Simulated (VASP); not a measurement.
# A VASP study of SmS (r2SCAN + U): structure first, properties next, part 5 of 8

What structure and properties does r2SCAN + U give SmS, and how near are they to the measured ones? The start is a cell from a database of measured crystal structures.

VASP 6.6.1, plane waves and PAW; the level of theory is named at each step.

Still holding for the runs below: The cell holds one magnetic atom, so no antiferromagnetic order fits into it. DFT+U on an f shell has many metastable occupations, and no search among them was made.

So far, moment of the cell, from the last line of the log (μB): 5.87 in steps 2, 3 and 5. The relaxed cell has a = 5.845 Å (conventional setting).

The database entry behind the starting cell differs from later determinations by our own check (inexact against later determinations), so it need not match the best structure at ambient conditions.

## Step 6: Density of states (r2SCAN + U)

Level of this step: r2SCAN, DFT+U (Sm f 6 eV), spin-polarised from a ferromagnetic start; plane waves and PAW (Sm, S) (VASP).

A density of states needs more k-points than a total energy; ISMEAR = -5 takes tetrahedra, and LORBIT projects the states on the PAW spheres. The mesh is finer than in the run before.

File INCAR:

```
SYSTEM = SmS
PREC = Accurate
ENCUT = 450
EDIFF = 1E-06
NELM = 150
ISMEAR = -5
SIGMA = 0.05
LREAL = .FALSE.
ALGO = Normal
METAGGA = R2SCAN
LASPH = .TRUE.
NBANDS = 24
ISPIN = 2
MAGMOM = 5.454 -0.083
LDAU = .TRUE.
LDAUTYPE = 2
LDAUL = 3 -1
LDAUU = 6 0
LDAUJ = 0 0
LDAUPRINT = 1
LMAXMIX = 6
AMIX = 0.2
BMIX = 1E-04
AMIX_MAG = 0.8
BMIX_MAG = 1E-04
LORBIT = 11
LWAVE = .FALSE.
LCHARG = .FALSE.
KPAR = 2
NEDOS = 2001
```

File POSCAR:

```
SmS
1.0
    0.0000000000      2.9225601002      2.9225601002
    2.9225601002      0.0000000000      2.9225601002
    2.9225601002      2.9225601002      0.0000000000
Sm S
1 1
Direct
    0.5000000000      0.5000000000      0.5000000000
    0.0000000000      0.0000000000      0.0000000000
```

File KPOINTS:

```
Automatic mesh
0
Gamma
10 10 10
0 0 0
```

PAW data sets: Sm and S (PBE family, release 64).

On the command line:

```sh
$ mpirun -np 2 vasp_std
```

The log of the run:

```text
[... set-up lines as in an earlier step ...]
 entering main loop
       N       E                     dE             d eps       ncg     rms          rms(c)
DAV:   1     0.942493972353E+02    0.94249E+02   -0.71888E+03  6384   0.299E+03
DAV:   2    -0.291561411655E+02   -0.12341E+03   -0.11173E+03  6648   0.349E+02
DAV:   3    -0.439871302042E+02   -0.14831E+02   -0.14502E+02  8016   0.871E+01
DAV:   4    -0.457104174073E+02   -0.17233E+01   -0.16710E+01  8104   0.206E+01
DAV:   5    -0.458369264497E+02   -0.12651E+00   -0.12637E+00  7376   0.627E+00    0.892E+01
DAV:   6    -0.467516768233E+02   -0.91475E+00   -0.32713E+01  6104   0.870E+01    0.493E+01
DAV:   7    -0.465696195478E+02    0.18206E+00   -0.32814E+00  6976   0.334E+01    0.322E+01
DAV:   8    -0.466384934614E+02   -0.68874E-01   -0.83236E-01  7728   0.136E+01    0.177E+01
DAV:   9    -0.467359149801E+02   -0.97422E-01   -0.71615E-01  7704   0.884E+00    0.104E+01
DAV:  10    -0.468836259317E+02   -0.14771E+00   -0.19593E-01  8216   0.647E+00    0.503E+00
DAV:  11    -0.468863022485E+02   -0.26763E-02   -0.28744E-01  5744   0.118E+01    0.332E+00
DAV:  12    -0.468984598760E+02   -0.12158E-01   -0.43166E-02  7544   0.161E+00    0.175E+00
DAV:  13    -0.468969107122E+02    0.15492E-02   -0.43267E-03  7808   0.208E+00    0.809E-01
DAV:  14    -0.468974750802E+02   -0.56437E-03   -0.46185E-03  8104   0.106E+00    0.348E-01
DAV:  15    -0.468975549950E+02   -0.79915E-04   -0.58433E-04  7976   0.156E-01    0.317E-01
DAV:  16    -0.468978096616E+02   -0.25467E-03   -0.27545E-04  7224   0.490E-01    0.170E-01
DAV:  17    -0.468974370104E+02    0.37265E-03   -0.10495E-03  5728   0.894E-01    0.745E-02
DAV:  18    -0.468974960537E+02   -0.59043E-04   -0.78139E-05  7224   0.232E-01    0.420E-02
DAV:  19    -0.468975232490E+02   -0.27195E-04   -0.10600E-05  7776   0.310E-02    0.233E-02
DAV:  20    -0.468975083202E+02    0.14929E-04   -0.43107E-06  5432   0.552E-02    0.834E-03
DAV:  21    -0.468975088337E+02   -0.51354E-06   -0.34996E-07  3384   0.154E-02
   1 F= -.46897509E+02 E0= -.46897509E+02  d E =0.000000E+00  mag=     5.9025
 -----------------------------------------------------------------------------
|                                                                             |
|           W    W    AA    RRRRR   N    N  II  N    N   GGGG   !!!           |
|           W    W   A  A   R    R  NN   N  II  NN   N  G    G  !!!           |
|           W    W  A    A  R    R  N N  N  II  N N  N  G       !!!           |
|           W WW W  AAAAAA  RRRRR   N  N N  II  N  N N  G  GGG   !            |
|           WW  WW  A    A  R   R   N   NN  II  N   NN  G    G                |
|           W    W  A    A  R    R  N    N  II  N    N   GGGG   !!!           |
|                                                                             |
|     Tetrahedron method does not include variations of the Fermi             |
|     occupations, so forces and stress will be inaccurate. We suggest        |
|     using a different smearing scheme ISMEAR = 1 or 2 for metals in         |
|     relaxations.                                                            |
|                                                                             |
 -----------------------------------------------------------------------------
```

It took 2.6 min on 2 MPI ranks of Intel Xeon 6975P-C (Granite Rapids), shared host; peak memory 0.47 GiB; 5.1 min of CPU time.

OUTCAR, selected parts (step 6):

```text
   k-points           NKPTS =     47   k-points in BZ     NKDIM =     47   number of bands    NBANDS=     24

   NELECT =      22.0000    total number of electrons

atom =   1  type =  1  l = 3

 onsite density matrix

spin component  1

  0.8193 -0.0000  0.2095 -0.0000  0.0000  0.0000  0.0000
 -0.0000  0.9830 -0.0000  0.0000  0.0000  0.0000  0.0000
  0.2095 -0.0000  0.7111 -0.0000 -0.0000 -0.0000  0.0000
 -0.0000  0.0000 -0.0000  0.9816  0.0000 -0.0000 -0.0000
  0.0000  0.0000 -0.0000  0.0000  0.7111 -0.0000 -0.2095
  0.0000  0.0000 -0.0000 -0.0000 -0.0000  0.5489  0.0000
  0.0000  0.0000  0.0000 -0.0000 -0.2095  0.0000  0.8193

spin component  2

  0.0024  0.0000  0.0011  0.0000  0.0000 -0.0000  0.0000
  0.0000  0.0000 -0.0000 -0.0000 -0.0000  0.0000  0.0000
  0.0011 -0.0000  0.0018 -0.0000  0.0000  0.0000 -0.0000
  0.0000 -0.0000 -0.0000  0.0032  0.0000  0.0000  0.0000
  0.0000 -0.0000  0.0000  0.0000  0.0018  0.0000 -0.0011
 -0.0000  0.0000  0.0000  0.0000  0.0000  0.0010 -0.0000
  0.0000  0.0000 -0.0000  0.0000 -0.0011 -0.0000  0.0024

 occupancies and eigenvectors

  o =  0.0000  v =  0.0000  0.0000  0.0000  0.0000  0.0000  0.0000  0.0000  0.0000 -1.0000 -0.0000 -0.0000 -0.0000 -0.0000 -0.0000      0.0000  0.0000  0.0000  0.0000  0.0000  0.0000  0.0000  0.0000  0.0000  0.0000  0.0000  0.0000  0.0000  0.0000
  o =  0.0010  v =  0.0000  0.0000  0.0000  0.0000  0.0000  0.0000  0.0000  0.0003 -0.0000 -0.0004 -0.0000  0.7906  0.0004  0.6124      0.0000  0.0000  0.0000  0.0000  0.0000  0.0000  0.0000  0.0000  0.0000  0.0000  0.0000  0.0000  0.0000  0.0000
  o =  0.0010  v =  0.0000  0.0000  0.0000  0.0000  0.0000  0.0000  0.0000  0.6124  0.0000 -0.7906 -0.0000 -0.0004  0.0055 -0.0003      0.0000  0.0000  0.0000  0.0000  0.0000  0.0000  0.0000  0.0000  0.0000  0.0000  0.0000  0.0000  0.0000  0.0000
  o =  0.0010  v =  0.0000  0.0000  0.0000  0.0000  0.0000  0.0000  0.0000 -0.0034 -0.0000  0.0043 -0.0000 -0.0003  1.0000 -0.0002      0.0000  0.0000  0.0000  0.0000  0.0000  0.0000  0.0000  0.0000  0.0000  0.0000  0.0000  0.0000  0.0000  0.0000
  o =  0.0032  v =  0.0000  0.0000  0.0000  0.0000  0.0000  0.0000  0.0000  0.2481 -0.0000  0.1922 -0.0018 -0.5814  0.0000  0.7506      0.0000  0.0000  0.0000  0.0000  0.0000  0.0000  0.0000  0.0000  0.0000  0.0000  0.0000  0.0000  0.0000  0.0000
  o =  0.0032  v =  0.0000  0.0000  0.0000  0.0000  0.0000  0.0000  0.0000 -0.7506 -0.0000 -0.5814 -0.0008 -0.1922  0.0000  0.2481      0.0000  0.0000  0.0000  0.0000  0.0000  0.0000  0.0000  0.0000  0.0000  0.0000  0.0000  0.0000  0.0000  0.0000
  o =  0.0032  v =  0.0000  0.0000  0.0000  0.0000  0.0000  0.0000  0.0000 -0.0001 -0.0000 -0.0001  1.0000 -0.0012  0.0000  0.0015      0.0000  0.0000  0.0000  0.0000  0.0000  0.0000  0.0000  0.0000  0.0000  0.0000  0.0000  0.0000  0.0000  0.0000
  o =  0.5489  v =  0.0000 -0.0000 -0.0000  0.0000 -0.0443  0.9984 -0.0343  0.0000  0.0000  0.0000  0.0000  0.0000  0.0000  0.0000      0.0000  0.0000  0.0000  0.0000  0.0000  0.0000  0.0000  0.0000  0.0000  0.0000  0.0000  0.0000  0.0000  0.0000
  o =  0.5489  v =  0.0000  0.0000  0.0000  0.0000 -0.7893 -0.0560 -0.6114  0.0000  0.0000  0.0000  0.0000  0.0000  0.0000  0.0000      0.0000  0.0000  0.0000  0.0000  0.0000  0.0000  0.0000  0.0000  0.0000  0.0000  0.0000  0.0000  0.0000  0.0000
  o =  0.5489  v =  0.6124  0.0000 -0.7906  0.0000 -0.0000 -0.0000 -0.0000  0.0000  0.0000  0.0000  0.0000  0.0000  0.0000  0.0000      0.0000  0.0000  0.0000  0.0000  0.0000  0.0000  0.0000  0.0000  0.0000  0.0000  0.0000  0.0000  0.0000  0.0000
  o =  0.9816  v =  0.0000  0.0000 -0.0000  0.9997 -0.0137 -0.0000  0.0177  0.0000  0.0000  0.0000  0.0000  0.0000  0.0000  0.0000      0.0000  0.0000  0.0000  0.0000  0.0000  0.0000  0.0000  0.0000  0.0000  0.0000  0.0000  0.0000  0.0000  0.0000
  o =  0.9816  v =  0.0000  0.0000  0.0000 -0.0224 -0.6122 -0.0000  0.7904  0.0000  0.0000  0.0000  0.0000  0.0000  0.0000  0.0000      0.0000  0.0000  0.0000  0.0000  0.0000  0.0000  0.0000  0.0000  0.0000  0.0000  0.0000  0.0000  0.0000  0.0000
  o =  0.9816  v = -0.7906  0.0000 -0.6124  0.0000 -0.0000 -0.0000 -0.0000  0.0000  0.0000  0.0000  0.0000  0.0000  0.0000  0.0000      0.0000  0.0000  0.0000  0.0000  0.0000  0.0000  0.0000  0.0000  0.0000  0.0000  0.0000  0.0000  0.0000  0.0000
  o =  0.9830  v =  0.0000 -1.0000 -0.0000  0.0000 -0.0000 -0.0000  0.0000  0.0000  0.0000  0.0000  0.0000  0.0000  0.0000  0.0000      0.0000  0.0000  0.0000  0.0000  0.0000  0.0000  0.0000  0.0000  0.0000  0.0000  0.0000  0.0000  0.0000  0.0000

 E-fermi :   5.1016

 spin component 1
 k-point     1 :       0.0000    0.0000    0.0000
  band No.  band energies     occupation
    ...
      8       0.7920      1.00000
      9       1.0305      1.00000
     10       2.7975      1.00000
     11       2.7975      1.00000
     12       2.7975      1.00000
     13       5.1786      0.00000
     14       5.1790      0.00000
     15       5.1790      0.00000
     16       5.8399      0.00000
     17       5.8399      0.00000
    ...

 k-point     2 :       0.1000    0.0000    0.0000
  band No.  band energies     occupation
    ...
      8       0.7738      1.00000
      9       1.0354      1.00000
     10       2.4541      1.00000
     11       2.5717      1.00000
     12       2.5717      1.00000
     13       5.1342     -0.01920
     14       5.1345     -0.07947
     15       5.1794      0.00000
     16       5.9371      0.00000
     17       6.0690      0.00000
    ...

  Total        0.0235360      0.0235360      0.0235360     -0.0000000      0.0000000     -0.0000000
  in kB        0.7553068      0.7553068      0.7553068     -0.0000000      0.0000000     -0.0000000
  external PRESSURE =       0.7553068 kB  Pullay stress =       0.0000000 kB

 POSITION                                       TOTAL-FORCE (eV/Angst)
 -----------------------------------------------------------------------------------
      2.92256      2.92256      2.92256        -0.000000      0.000000     -0.000000
      0.00000      0.00000      0.00000         0.000000     -0.000000      0.000000
 -----------------------------------------------------------------------------------
    total drift:                                0.000000     -0.000000      0.000000

  FREE ENERGIE OF THE ION-ELECTRON SYSTEM (eV)
  ---------------------------------------------------
  free  energy   TOTEN  =       -46.8975088337 eV

  energy  without entropy=      -46.8975088337  energy(sigma->0) =      -46.89750883

 magnetization (x)
# of ion       s       p       d       f       tot
--------------------------------------------------
    1       -0.033  -0.163   0.104   5.555   5.464
    2       -0.010  -0.075   0.000   0.000  -0.085
--------------------------------------------------
tot         -0.042  -0.238   0.104   5.555   5.380

[... 6 parts as in an earlier step ...]

[... 15 further parts left out ...]
```

With tetrahedra the forces and stress of a metal are not exact derivatives of the energy.

Numbers from this step:

| Property | Result |
| --- | --- |
| SCF cycles | 21 |
| irreducible k-points | 47 |
| Fermi energy | 5.102 eV |
| pressure | 0.07553 GPa |
| moment of the cell, from the last line of the log | 5.902 μB |
| DOS at the Fermi level | 2.075 states/eV/cell |

The density of states has structure finer than the step of the table below, so its rows give means over 0.5 eV, whole bins alone (the curve runs from -12.0 to 1.63 eV). Peaks (eV: height): total up -3.98: 9.02, -3.61: 10.0, -0.12: 11.1, 0.06: 11.2; total down -4.99: 1.19, -4.16: 3.48; Sm f up -3.98: 8.84, -3.61: 9.66, -0.12: 10.3, 0.06: 10.9; Sm f down -3.61: 0.0118; S p up -4.53: 2.36.

States under -12.0 eV and over 1.6 eV are left out. Density of states against energy, zero at the Fermi level; means over each step; 7 of 10 lines; values in states/eV/cell:

| energy (eV) | total up | total down | Sm f up | Sm f down | S p up | S p down | Sm d up |
| --- | --- | --- | --- | --- | --- | --- | --- |
| -6.5 | 0 | 0 | 0 | 0 | 0 | 0 | 0 |
| -6.0 | 0.163 | 0.00994 | 0.00149 | 0 | 0.0514 | 0.00332 | 0.00534 |
| -5.5 | 0.926 | 0.456 | 0.0240 | 5.2e-4 | 0.308 | 0.161 | 0.0319 |
| -5.0 | 0.752 | 0.997 | 0.0403 | 0.00192 | 0.261 | 0.377 | 0.0224 |
| -4.5 | 3.86 | 1.50 | 0.746 | 0.00294 | 1.31 | 0.637 | 0.165 |
| -4.0 | 2.28 | 2.27 | 2.06 | 0.00963 | 0.0839 | 1.000 | 0.00407 |
| -3.5 | 4.85 | 0.745 | 4.30 | 0.00700 | 0.171 | 0.357 | 0.0357 |
| -3.0 | 1.01 | 0.00829 | 0.618 | 1.0e-4 | 0.171 | 0.00434 | 0.0218 |
| -2.5 | 0.131 | 0 | 0.0613 | 0 | 0.0352 | 0 | 0.00268 |
| -2.0 | 5.3e-5 | 0 | 2.1e-5 | 0 | 1.8e-5 | 0 | 0 |
| -1.5 | 4.9e-4 | 0 | 2.0e-5 | 0 | 6.5e-6 | 0 | 1.4e-4 |
| -1.0 | 0.0836 | 0 | 0.00892 | 0 | 0.00147 | 0 | 0.0212 |
| -0.5 | 0.409 | 0.0351 | 0.188 | 6.2e-5 | 0.00485 | 6.0e-4 | 0.0619 |
| 0.0 | 5.70 | 0.146 | 5.32 | 8.4e-4 | 0.0170 | 0.00405 | 0.0654 |
| 0.5 | 0.495 | 0.237 | 0.189 | 0.00211 | 0.0223 | 0.00859 | 0.0957 |
| 1.0 | 0.540 | 0.337 | 0.0776 | 0.00415 | 0.0297 | 0.0141 | 0.149 |

The finer mesh and the other smearing move the Fermi level by -0.00 eV from the 7×7×7 run, a small shift, which tests the Fermi level alone. Of the states within 0.3 eV of the Fermi level, the largest shares in the PAW spheres are Sm f 90 %. The rest lies in smaller channels or between the spheres.

[end of part 5 of 8]

[Lines on the potential files, build, host, timing and source positions are cut from VASP's logs without a mark.]

[Logs are printed without paths, hosts, clocks, repeated set-up lines and the standing remarks that a program may print on its own settings, such as how far it seeks lower states.]

[Hosts, paths, dates, database ids (printed as entryN), source tags and the programs' standing remarks are cut or masked in the printed files.]

[A measured line is paired with the nearest computed mode of its activity, which favours agreement.]

[In band tables of VASP the shares of atoms and orbitals are scaled to a sum of 1 inside the atoms' spheres.]
